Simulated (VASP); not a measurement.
# ZnPt3 (P4/mmm) in VASP: a series of runs

Runs on ZnPt3. Level: PBEsol. Tasks: single point.

Program: VASP 6.6.1. These are calculated values, not measurements. Logs are shortened: lines on timing, memory, paths and dates and some standing lists are left out, and cuts for length are marked.

### 1 The cell of the first run

Symmetry: P4/mmm, No. 123, tetragonal system. Conventional cell: a = 3.944 Å, b = 3.944 Å, c = 3.840 Å, α = 90.00°, β = 90.00°, γ = 90.00°. Within 3.6 Å of Zn (site symmetry 4/mmm) lie 12 Pt at 2.75 to 2.79 Å. Within 3.6 Å of Pt (site symmetry mmm) lie 4 Zn at 2.75 Å and 8 Pt at 2.75 to 2.79 Å. Pt (site symmetry 4/mmm) has 8 Pt at 2.75 Å and 4 Zn at 2.79 Å within 3.6 Å.

### 2 Single point, PBEsol (volume 14.930 Å^3 an atom, c/a of the conventional cell 0.9736)

INCAR

```
SYSTEM = ZnPt3
ALGO = Fast ; EDIFF = 1E-6
ENCUT = 520 ; GGA = PS
ISIF = 2 ; ISMEAR = 0
LASPH = .True. ; LCHARG = .True.
LELF = .True. ; LREAL = .False.
LVHAR = .True. ; LWAVE = .False.
NBANDS = 29 ; NELM = 80
PREC = Accurate ; SIGMA = 0.15
```

KPOINTS

```
k-points
0
Gamma
  12 12 12
  0 0 0
```

POSCAR

```
ZnPt3
1.0
    3.9437836115      0.0000000000      0.0000000000
    0.0000000000      3.9437836115      0.0000000000
    0.0000000000      0.0000000000      3.8396677241
Zn Pt
1 3
Direct
    0.0000000000      0.0000000000      0.0000000000
    0.0000000000      0.5000000000      0.5000000000
    0.5000000000      0.0000000000      0.5000000000
    0.5000000000      0.5000000000      0.0000000000
```

Potentials or basis: VASP PAW PBE potentials, release 64 (Zn, Pt).

Command:

```bash
$ cat potpaw_PBE.64/Zn/POTCAR potpaw_PBE.64/Pt/POTCAR > POTCAR
$ mpirun -np 1 vasp_std > vasp.out
```

OUTCAR:

```text
SYSTEM = ZnPt3
   EDIFF = 1E-6
   ENCUT = 520
   GGA = PS
   ISIF = 2
   ISMEAR = 0
   LASPH = .True.
   LREAL = .False.
   NELM = 80
   PREC = Accurate

 ion  position               nearest neighbor table
   1  0.000  0.000  0.000-   2 2.75   3 2.75   2 2.75   3 2.75   2 2.75   2 2.75   3 2.75   3 2.75
                             4 2.79   4 2.79   4 2.79   4 2.79
   2  0.000  0.500  0.500-   1 2.75   4 2.75   1 2.75   4 2.75   1 2.75   1 2.75   4 2.75   4 2.75
                             3 2.79   3 2.79   3 2.79   3 2.79
   3  0.500  0.000  0.500-   1 2.75   4 2.75   1 2.75   4 2.75   4 2.75   4 2.75   1 2.75   1 2.75
                             2 2.79   2 2.79   2 2.79   2 2.79
   4  0.500  0.500  0.000-   2 2.75   3 2.75   2 2.75   3 2.75   3 2.75   3 2.75   2 2.75   2 2.75
                             1 2.79   1 2.79   1 2.79   1 2.79

  LATTYP: Found a simple tetragonal cell.
 ALAT       =     3.9437836115
 C/A-ratio  =     0.9736000000

  Lattice vectors:

 A1 = (   3.9437836115,   0.0000000000,   0.0000000000)
 A2 = (   0.0000000000,   3.9437836115,   0.0000000000)
 A3 = (   0.0000000000,   0.0000000000,   3.8396677241)

Analysis of symmetry for initial positions (statically):
=====================================================================
 Subroutine PRICEL returns:
 Original cell was already a primitive cell.

 Routine SETGRP: Setting up the symmetry group for a
 simple tetragonal supercell.

 Subroutine GETGRP returns: Found 16 space group operations
 (whereof 16 operations were pure point group operations)
 out of a pool of 16 trial point group operations.

The static configuration has the point symmetry D_4h.

Analysis of symmetry for dynamics (positions and initial velocities):
=====================================================================
 Subroutine PRICEL returns:
 Original cell was already a primitive cell.

 Routine SETGRP: Setting up the symmetry group for a
 simple tetragonal supercell.

 Subroutine GETGRP returns: Found 16 space group operations
 (whereof 16 operations were pure point group operations)
 out of a pool of 16 trial point group operations.

The dynamic configuration has the point symmetry D_4h.

 Subroutine INISYM returns: Found 16 space group operations
 (whereof 16 operations are pure point group operations),
 and found     1 'primitive' translations

----------------------------------------------------------------------------------------

                                     Primitive cell

  volume of cell :      59.7200

  direct lattice vectors                    reciprocal lattice vectors
     3.943783611  0.000000000  0.000000000     0.253563608  0.000000000  0.000000000
     0.000000000  3.943783611  0.000000000     0.000000000  0.253563608  0.000000000
     0.000000000  0.000000000  3.839667724     0.000000000  0.000000000  0.260439203

  length of vectors
     3.943783611  3.943783611  3.839667724     0.253563608  0.253563608  0.260439203

  position of ions in fractional coordinates (direct lattice)
     0.000000000  0.000000000  0.000000000
     0.000000000  0.500000000  0.500000000
     0.500000000  0.000000000  0.500000000
     0.500000000  0.500000000  0.000000000

  ion indices of the primitive-cell ions
   primitive index   ion index
                 1           1
                 2           2
                 3           3
                 4           4

----------------------------------------------------------------------------------------

 KPOINTS: k-points

Automatic generation of k-mesh.
 Grid dimensions read from file:
 generate k-points for:   12   12   12

 Generating k-lattice:

  Cartesian coordinates                     Fractional coordinates (reciprocal lattice)
     0.021130301  0.000000000  0.000000000     0.083333333  0.000000000  0.000000000
     0.000000000  0.021130301  0.000000000     0.000000000  0.083333333  0.000000000
     0.000000000  0.000000000  0.021703267     0.000000000  0.000000000  0.083333333

  Length of vectors
     0.021130301  0.021130301  0.021703267

  Shift w.r.t. Gamma in fractional coordinates (k-lattice)
     0.000000000  0.000000000  0.000000000

 Subroutine IBZKPT returns following result:
 ===========================================

 Found    196 irreducible k-points:

 Following reciprocal coordinates:
            Coordinates               Weight
  0.000000  0.000000  0.000000      1.000000
  0.083333  0.000000  0.000000      4.000000
  0.166667  0.000000  0.000000      4.000000
  0.250000  0.000000  0.000000      4.000000
  0.333333  0.000000  0.000000      4.000000
  0.416667  0.000000  0.000000      4.000000
[... 16 lines left out ...]
  0.333333  0.333333  0.000000      4.000000
  0.416667  0.333333  0.000000      8.000000
 [... further k-points ...]
   k-points           NKPTS =    196   k-points in BZ     NKDIM =    196   number of bands    NBANDS=     29
   number of dos      NEDOS =    301   number of ions     NIONS =      4
   total plane-waves  NPLWV =  27000
   dimension x,y,z NGX =    30 NGY =   30 NGZ =   30
   dimension x,y,z NGXF=    60 NGYF=   60 NGZF=   60
   ions per type =               1   3
   NGX,Y,Z   is equivalent  to a cutoff of  12.65, 12.65, 12.99 a.u.
   NGXF,Y,Z  is equivalent  to a cutoff of  25.29, 25.29, 25.98 a.u.
 SYSTEM =  ZnPt3
   PREC   = accura    normal or accurate (medium, high low for compatibility)
   ISTART =      0    job   : 0-new  1-cont  2-samecut
   ICHARG =      2    charge: 1-file 2-atom 10-const
   ISPIN  =      1    spin polarized calculation?
   LNONCOLLINEAR =      F non collinear calculations
   LSORBIT =      F    spin-orbit coupling
   LASPH  =      T    aspherical Exc in radial PAW
   ENCUT  =  520.0 eV  38.22 Ry    6.18 a.u.   7.33  7.33  7.14*2*pi/ulx,y,z
   NELM   =     80;   NELMIN=  2; NELMDL= -5     # of ELM steps
   EDIFF  = 0.1E-05   stopping-criterion for ELM
   LREAL  =      F    real-space projection
   EDIFFG = 0.1E-04   stopping-criterion for IOM
   NSW    =      0    number of steps for IOM
   IBRION =     -1    ionic relax: 0-MD 1-quasi-New 2-CG
   NFREE  =      0    steps in history (QN), initial steepest desc. (CG)
   ISIF   =      2    stress and relaxation
   ISYM   =      2    0-nonsym 1-usesym 2-fastsym
   POTIM  = 0.5000    time-step for ionic-motion
   TEBEG  =    0.0;   TEEND  =   0.0 temperature during run
   PSTRESS=    0.0 pullay stress
   NELECT =      42.0000    total number of electrons
   NUPDOWN=      -1.0000    fix difference up-down
   EMIN   =  10.00;   EMAX   =-10.00  energy-range for DOS
   EFERMI =   0.00;   METHOD = LEGACY
   ISMEAR =     0;   SIGMA  =   0.15  broadening in eV -4-tet -1-fermi 0-gaus
   EFERMI_NEDOS =   21; number of points for ismear=-14 and -15
   IALGO  =     68    algorithm
   IMIX   =      4    mixing-type and parameters
     AMIX     =   0.40;   BMIX     =  1.00
     AMIX_MAG =   1.60;   BMIX_MAG =  1.00
  volume/ion in A,a.u.               =      14.93       100.75
  Fermi-wavevector in a.u.,A,eV,Ry     =   1.455855  2.751166 28.837719  2.119513
  Thomas-Fermi vector in A             =   2.572841
   LORBIT       =      0    0 simple, 1 ext, 2 COOP (PROOUT), +10 PAW based schemes
   GGA     = PS    functional components
   LHFCALC =     F    Hartree Fock is set to
   AEXX    =    0.0000 exact exchange contribution
   IVDW    =     0    specifies the selected vdW correction
   LEPSILON=     F    determine dielectric tensor
   LRPA    =     F    only Hartree local field effects (RPA)
 non-spin polarized calculation
 RMM-DIIS sequential band-by-band and
 Gauss-broadening in eV      SIGMA  =   0.15
  energy-cutoff  :      520.00
  volume of cell :       59.72
 maximum number of plane-waves:      1634
 NGX is ok and might be reduce to    30
   NGX = 15   NGY = 15   NGZ = 15

 number of electron      41.9999998 magnetization

 Free energy of the ion-electron system (eV)
  ---------------------------------------------------
  ext. energy  EPLUGINS =         0.00000000
  ---------------------------------------------------
  free energy    TOTEN  =       -23.73780447 eV

  energy without entropy =      -23.69715923  energy(sigma->0) =      -23.71748185

 E-fermi :   8.8495     XC(G=0): -13.2301

 val. band max:        8.8473646990   @ k =   0.2500   0.2500   0.5000
 cond. band min:       8.8518057896   @ k =   0.4167   0.2500   0.4167
 fundamental gap:      0.0044410906
 Fermi energy:         8.8494502451

 k-point     1 :       0.0000    0.0000    0.0000
  band No.  band energies     occupation
      1      -1.2216      2.00000
      2       1.5186      2.00000
      3       1.5223      2.00000
      4       1.7572      2.00000
      5       1.7572      2.00000
      6       1.7620      2.00000
[... 21 lines left out ...]
     28      18.6501      0.00000
     29      18.6507      0.00000

 k-point     2 :       0.0833    0.0000    0.0000
  band No.  band energies     occupation
      1      -1.1351      2.00000
      2       1.5415      2.00000
      3       1.5515      2.00000
      4       1.7716      2.00000
      5       1.7820      2.00000
      6       1.7857      2.00000
[... 21 lines left out ...]
     28      18.6838      0.00000
     29      19.0101      0.00000

 k-point     3 :       0.1667    0.0000    0.0000
  band No.  band energies     occupation
      1      -0.8790      2.00000
      2       1.6004      2.00000
      3       1.6332      2.00000
      4       1.8120      2.00000
      5       1.8520      2.00000
      6       1.8529      2.00000
[... 21 lines left out ...]
     28      18.6333      0.00000
     29      19.0564      0.00000

 k-point     4 :       0.2500    0.0000    0.0000
  band No.  band energies     occupation
      1      -0.4645      2.00000
      2       1.6756      2.00000
      3       1.7436      2.00000
      4       1.8696      2.00000
      5       1.9514      2.00000
      6       1.9541      2.00000
[... 597 lines left out ...]
     28      18.7397      0.00000
     29      20.3581      0.00000

 k-point    23 :       0.3333    0.3333    0.0000
  band No.  band energies     occupation
      1       1.1650      2.00000
      2       1.9687      2.00000
      3       2.0947      2.00000
      4       2.1199      2.00000
      5       2.1335      2.00000
      6       2.1739      2.00000
[... 21 lines left out ...]
     28      19.5357      0.00000
     29      20.1262      0.00000

 k-point    24 :       0.4167    0.3333    0.0000
  band No.  band energies     occupation
      1       1.6331      2.00000
      2       2.0146      2.00000
      3       2.1224      2.00000
      4       2.1653      2.00000
      5       2.1674      2.00000
      6       2.2660      2.00000
[... 21 lines left out ...]
     28      19.2199      0.00000
     29      19.8247      0.00000

 [... further k-points ...]

------------------------ aborting loop because EDIFF is reached ----------------------------------------

  FORCE on cell =-STRESS in cart. coord.  units (eV):
  Direction    XX          YY          ZZ          XY          YZ          ZX
  --------------------------------------------------------------------------------------
  -------------------------------------------------------------------------------------
  Total       -2.4997840     -2.4997840     -1.6549817      0.0000000     -0.0000000      0.0000000
  in kB      -67.0645892    -67.0645892    -44.4001044      0.0000000     -0.0000000      0.0000000
  external PRESSURE =     -59.5097609 kB  Pullay stress =       0.0000000 kB

 VOLUME and BASIS-vectors are now :
 -----------------------------------------------------------------------------
  energy-cutoff  :      520.00
  volume of cell :       59.72
      direct lattice vectors                 reciprocal lattice vectors
     3.943783611  0.000000000  0.000000000     0.253563608  0.000000000  0.000000000
     0.000000000  3.943783611  0.000000000     0.000000000  0.253563608  0.000000000
     0.000000000  0.000000000  3.839667724     0.000000000  0.000000000  0.260439203

 POSITION                                       TOTAL-FORCE (eV/Angst)
 -----------------------------------------------------------------------------------
      0.00000      0.00000      0.00000         0.000000      0.000000      0.000000
      0.00000      1.97189      1.91983         0.000000      0.000000      0.000000
      1.97189      0.00000      1.91983         0.000000      0.000000      0.000000
      1.97189      1.97189      0.00000         0.000000      0.000000      0.000000
 -----------------------------------------------------------------------------------
    total drift:                                0.000000      0.000000     -0.000000

  FREE ENERGIE OF THE ION-ELECTRON SYSTEM (eV)
  ---------------------------------------------------
  free  energy   TOTEN  =       -23.7378044710 eV

  energy  without entropy=      -23.6971592298  energy(sigma->0) =      -23.71748185
```

Run time: 7.5 min. Hardware: 1 thread of Oxide Virtual Turin-like, shared host; peak memory 0.36 GiB.

Results:

```yaml
Free_energy: -23.7378 eV
Pressure: -6.0 GPa
Band_gap_on_the_k_mesh: zero (band 21 reaches 9.66 eV, above the bottom of band 22 at 8.39 eV)
```

Stress tensor (GPa, compression positive):
```
-6.71  0.00  0.00
 0.00 -6.71  0.00
 0.00  0.00 -4.44
```

Caveat: the PAW data sets were made with another functional, which shifts forces and pressure a little; spin-orbit coupling is left out, which moves the levels of the heavy elements.

### 3 Single point, PBEsol (volume 14.930 Å^3 an atom, c/a of the conventional cell 1.0549)

INCAR

```
SYSTEM = ZnPt3
PREC = Accurate
ENCUT = 520
EDIFF = 1E-6
ISMEAR = 0
SIGMA = 0.15
LREAL = .False.
LASPH = .True.
NELM = 100
ALGO = Fast
ISIF = 2
LWAVE = .False.
LCHARG = .True.
GGA = PS
LELF = .True.
LVHAR = .True.
NBANDS = 29
```

KPOINTS

```
regular mesh
0
Gamma
  12 12 12
  0 0 0
```

POSCAR

```
ZnPt3
1.0
    3.8397489966      0.0000000000      0.0000000000
    0.0000000000      3.8397489966      0.0000000000
    0.0000000000      0.0000000000      4.0505512165
Zn Pt
1 3
Direct
    0.0000000000      0.0000000000      0.0000000000
    0.0000000000      0.5000000000      0.5000000000
    0.5000000000      0.0000000000      0.5000000000
    0.5000000000      0.5000000000      0.0000000000
```

Potentials or basis: VASP PAW PBE potentials, release 64 (Zn, Pt).

Command:

```bash
$ cat potpaw_PBE.64/Zn/POTCAR potpaw_PBE.64/Pt/POTCAR > POTCAR
$ mpirun -np 1 vasp_std > vasp.out
```

OUTCAR:

```text
SYSTEM = ZnPt3
   PREC = Accurate
   ENCUT = 520
   EDIFF = 1E-6
   ISMEAR = 0
   LREAL = .False.
   LASPH = .True.
   NELM = 100
   ISIF = 2
   GGA = PS

 ion  position               nearest neighbor table
   1  0.000  0.000  0.000-   4 2.72   4 2.72   4 2.72   4 2.72   3 2.79   2 2.79   3 2.79   2 2.79
                             3 2.79   2 2.79   3 2.79   2 2.79
   2  0.000  0.500  0.500-   3 2.72   3 2.72   3 2.72   3 2.72   4 2.79   1 2.79   1 2.79   1 2.79
                             4 2.79   4 2.79   4 2.79   1 2.79
   3  0.500  0.000  0.500-   2 2.72   2 2.72   2 2.72   2 2.72   4 2.79   1 2.79   4 2.79   4 2.79
                             1 2.79   4 2.79   1 2.79   1 2.79
   4  0.500  0.500  0.000-   1 2.72   1 2.72   1 2.72   1 2.72   3 2.79   2 2.79   3 2.79   3 2.79
[... 975 lines left out ...]
  Total       -1.3800713     -1.3800713     -3.5364816      0.0000000      0.0000000      0.0000000
  in kB      -37.0247654    -37.0247654    -94.8772727      0.0000000      0.0000000      0.0000000
  external PRESSURE =     -56.3089345 kB  Pullay stress =       0.0000000 kB

 VOLUME and BASIS-vectors are now :
 -----------------------------------------------------------------------------
  energy-cutoff  :      520.00
  volume of cell :       59.72
      direct lattice vectors                 reciprocal lattice vectors
     3.839748997  0.000000000  0.000000000     0.260433690  0.000000000  0.000000000
     0.000000000  3.839748997  0.000000000     0.000000000  0.260433690  0.000000000
     0.000000000  0.000000000  4.050551216     0.000000000  0.000000000  0.246879979

 POSITION                                       TOTAL-FORCE (eV/Angst)
 -----------------------------------------------------------------------------------
      0.00000      0.00000      0.00000         0.000000      0.000000      0.000000
      0.00000      1.91987      2.02528         0.000000      0.000000      0.000000
      1.91987      0.00000      2.02528         0.000000      0.000000      0.000000
      1.91987      1.91987      0.00000         0.000000      0.000000      0.000000
 -----------------------------------------------------------------------------------
    total drift:                                0.000000      0.000000     -0.000000

  FREE ENERGIE OF THE ION-ELECTRON SYSTEM (eV)
  ---------------------------------------------------
  free  energy   TOTEN  =       -23.7087560531 eV

  energy  without entropy=      -23.6678543755  energy(sigma->0) =      -23.68830521
```

Wall time 8.6 min (1 thread of Oxide Virtual Turin-like, shared host); peak memory 0.37 GiB.

Results:

```yaml
Free_energy: -23.7088 eV
Pressure: -5.6 GPa
Band_gap_on_the_k_mesh: zero (band 21 reaches 9.60 eV, above the bottom of band 22 at 8.36 eV)
```

Stress tensor (GPa, compression positive):
```
-3.70  0.00  0.00
 0.00 -3.70  0.00
 0.00  0.00 -9.49
```

Caveat: the PAW data sets were made with another functional, which shifts forces and pressure a little; spin-orbit coupling is left out, which moves the levels of the heavy elements.

### 4 Single point, PBEsol (volume 14.930 Å^3 an atom, c/a of the conventional cell 0.9480)

INCAR

```
ALGO = Fast
EDIFF = 1E-6
ENCUT = 520
GGA = PS
ISIF = 2
ISMEAR = 0
LASPH = True
LCHARG = False
LREAL = False
LWAVE = False
NBANDS = 29
NELM = 80
PREC = Accurate
SIGMA = 0.15
```

KPOINTS

```
k-points
0
Gamma
  12 12 12
```

POSCAR

```
ZnPt3
1.0
    3.9789683738      0.0000000000      0.0000000000
    0.0000000000      3.9789683738      0.0000000000
    0.0000000000      0.0000000000      3.7720620184
Zn Pt
1 3
Direct
    0.0000000000      0.0000000000      0.0000000000
    0.0000000000      0.5000000000      0.5000000000
    0.5000000000      0.0000000000      0.5000000000
    0.5000000000      0.5000000000      0.0000000000
```

Command:

```bash
$ cat potpaw_PBE.64/Zn/POTCAR potpaw_PBE.64/Pt/POTCAR > POTCAR
$ mpirun -np 1 vasp_std > vasp.out
```

Wall time 7.9 min (1 thread of Oxide Virtual Turin-like, shared host); peak memory 0.36 GiB.

The run converged. Its results:

```yaml
Free_energy: -23.7163 eV
Pressure: -5.7 GPa
Band_gap_on_the_k_mesh: zero (band 21 reaches 9.70 eV, above the bottom of band 22 at 8.35 eV)
```

Stress tensor (GPa, compression positive):
```
-7.10  0.00  0.00
 0.00 -7.10  0.00
 0.00  0.00 -2.91
```

Levels at points of the mesh, in eV from the Fermi level:
```
           k point  band 19  band 20  band 21  band 22  band 23  band 24
(0.00, 0.00, 0.00)     0.45     0.85     0.85     0.88     0.88     1.84
(0.50, 0.00, 0.00)    -1.72    -1.70    -0.50     0.88     5.16     6.43
(0.50, 0.50, 0.00)    -1.68    -1.53    -1.44    -0.08     1.63     1.63
(0.00, 0.00, 0.50)    -2.08    -1.59    -0.80     0.46     4.65     6.91
(0.50, 0.00, 0.50)    -1.45    -1.23    -1.18     0.17     2.11     2.12
(0.50, 0.50, 0.50)    -1.09    -1.09    -0.27     0.21     0.21     0.47
```

Caveat: the PAW data sets were made with another functional, which shifts forces and pressure a little; spin-orbit coupling is left out, which moves the levels of the heavy elements.

### 5 Overview

| cell | gap on the mesh (eV) | pressure (GPa) |
| --- | --- | --- |
| a = 3.944, b = 3.944, c = 3.840 Å, 4 atoms | none | -6.0 |
| a = 3.840, b = 3.840, c = 4.051 Å, 4 atoms | none | -5.6 |
| a = 3.979, b = 3.979, c = 3.772 Å, 4 atoms | none | -5.7 |

Alike in all rows: task single point; level PBEsol; potentials or basis VASP PAW PBE potentials, release 64 (Zn, Pt); no spin polarisation; k mesh 12 × 12 × 12; cutoff (eV) 520; smearing gaussian 0.15 eV.

Caveats: the PAW data sets were made with another functional, which shifts forces and pressure a little; spin-orbit coupling is left out, which moves the levels of the heavy elements.

Total energies depend on the potentials used, so only differences within one code and one set of settings carry meaning.
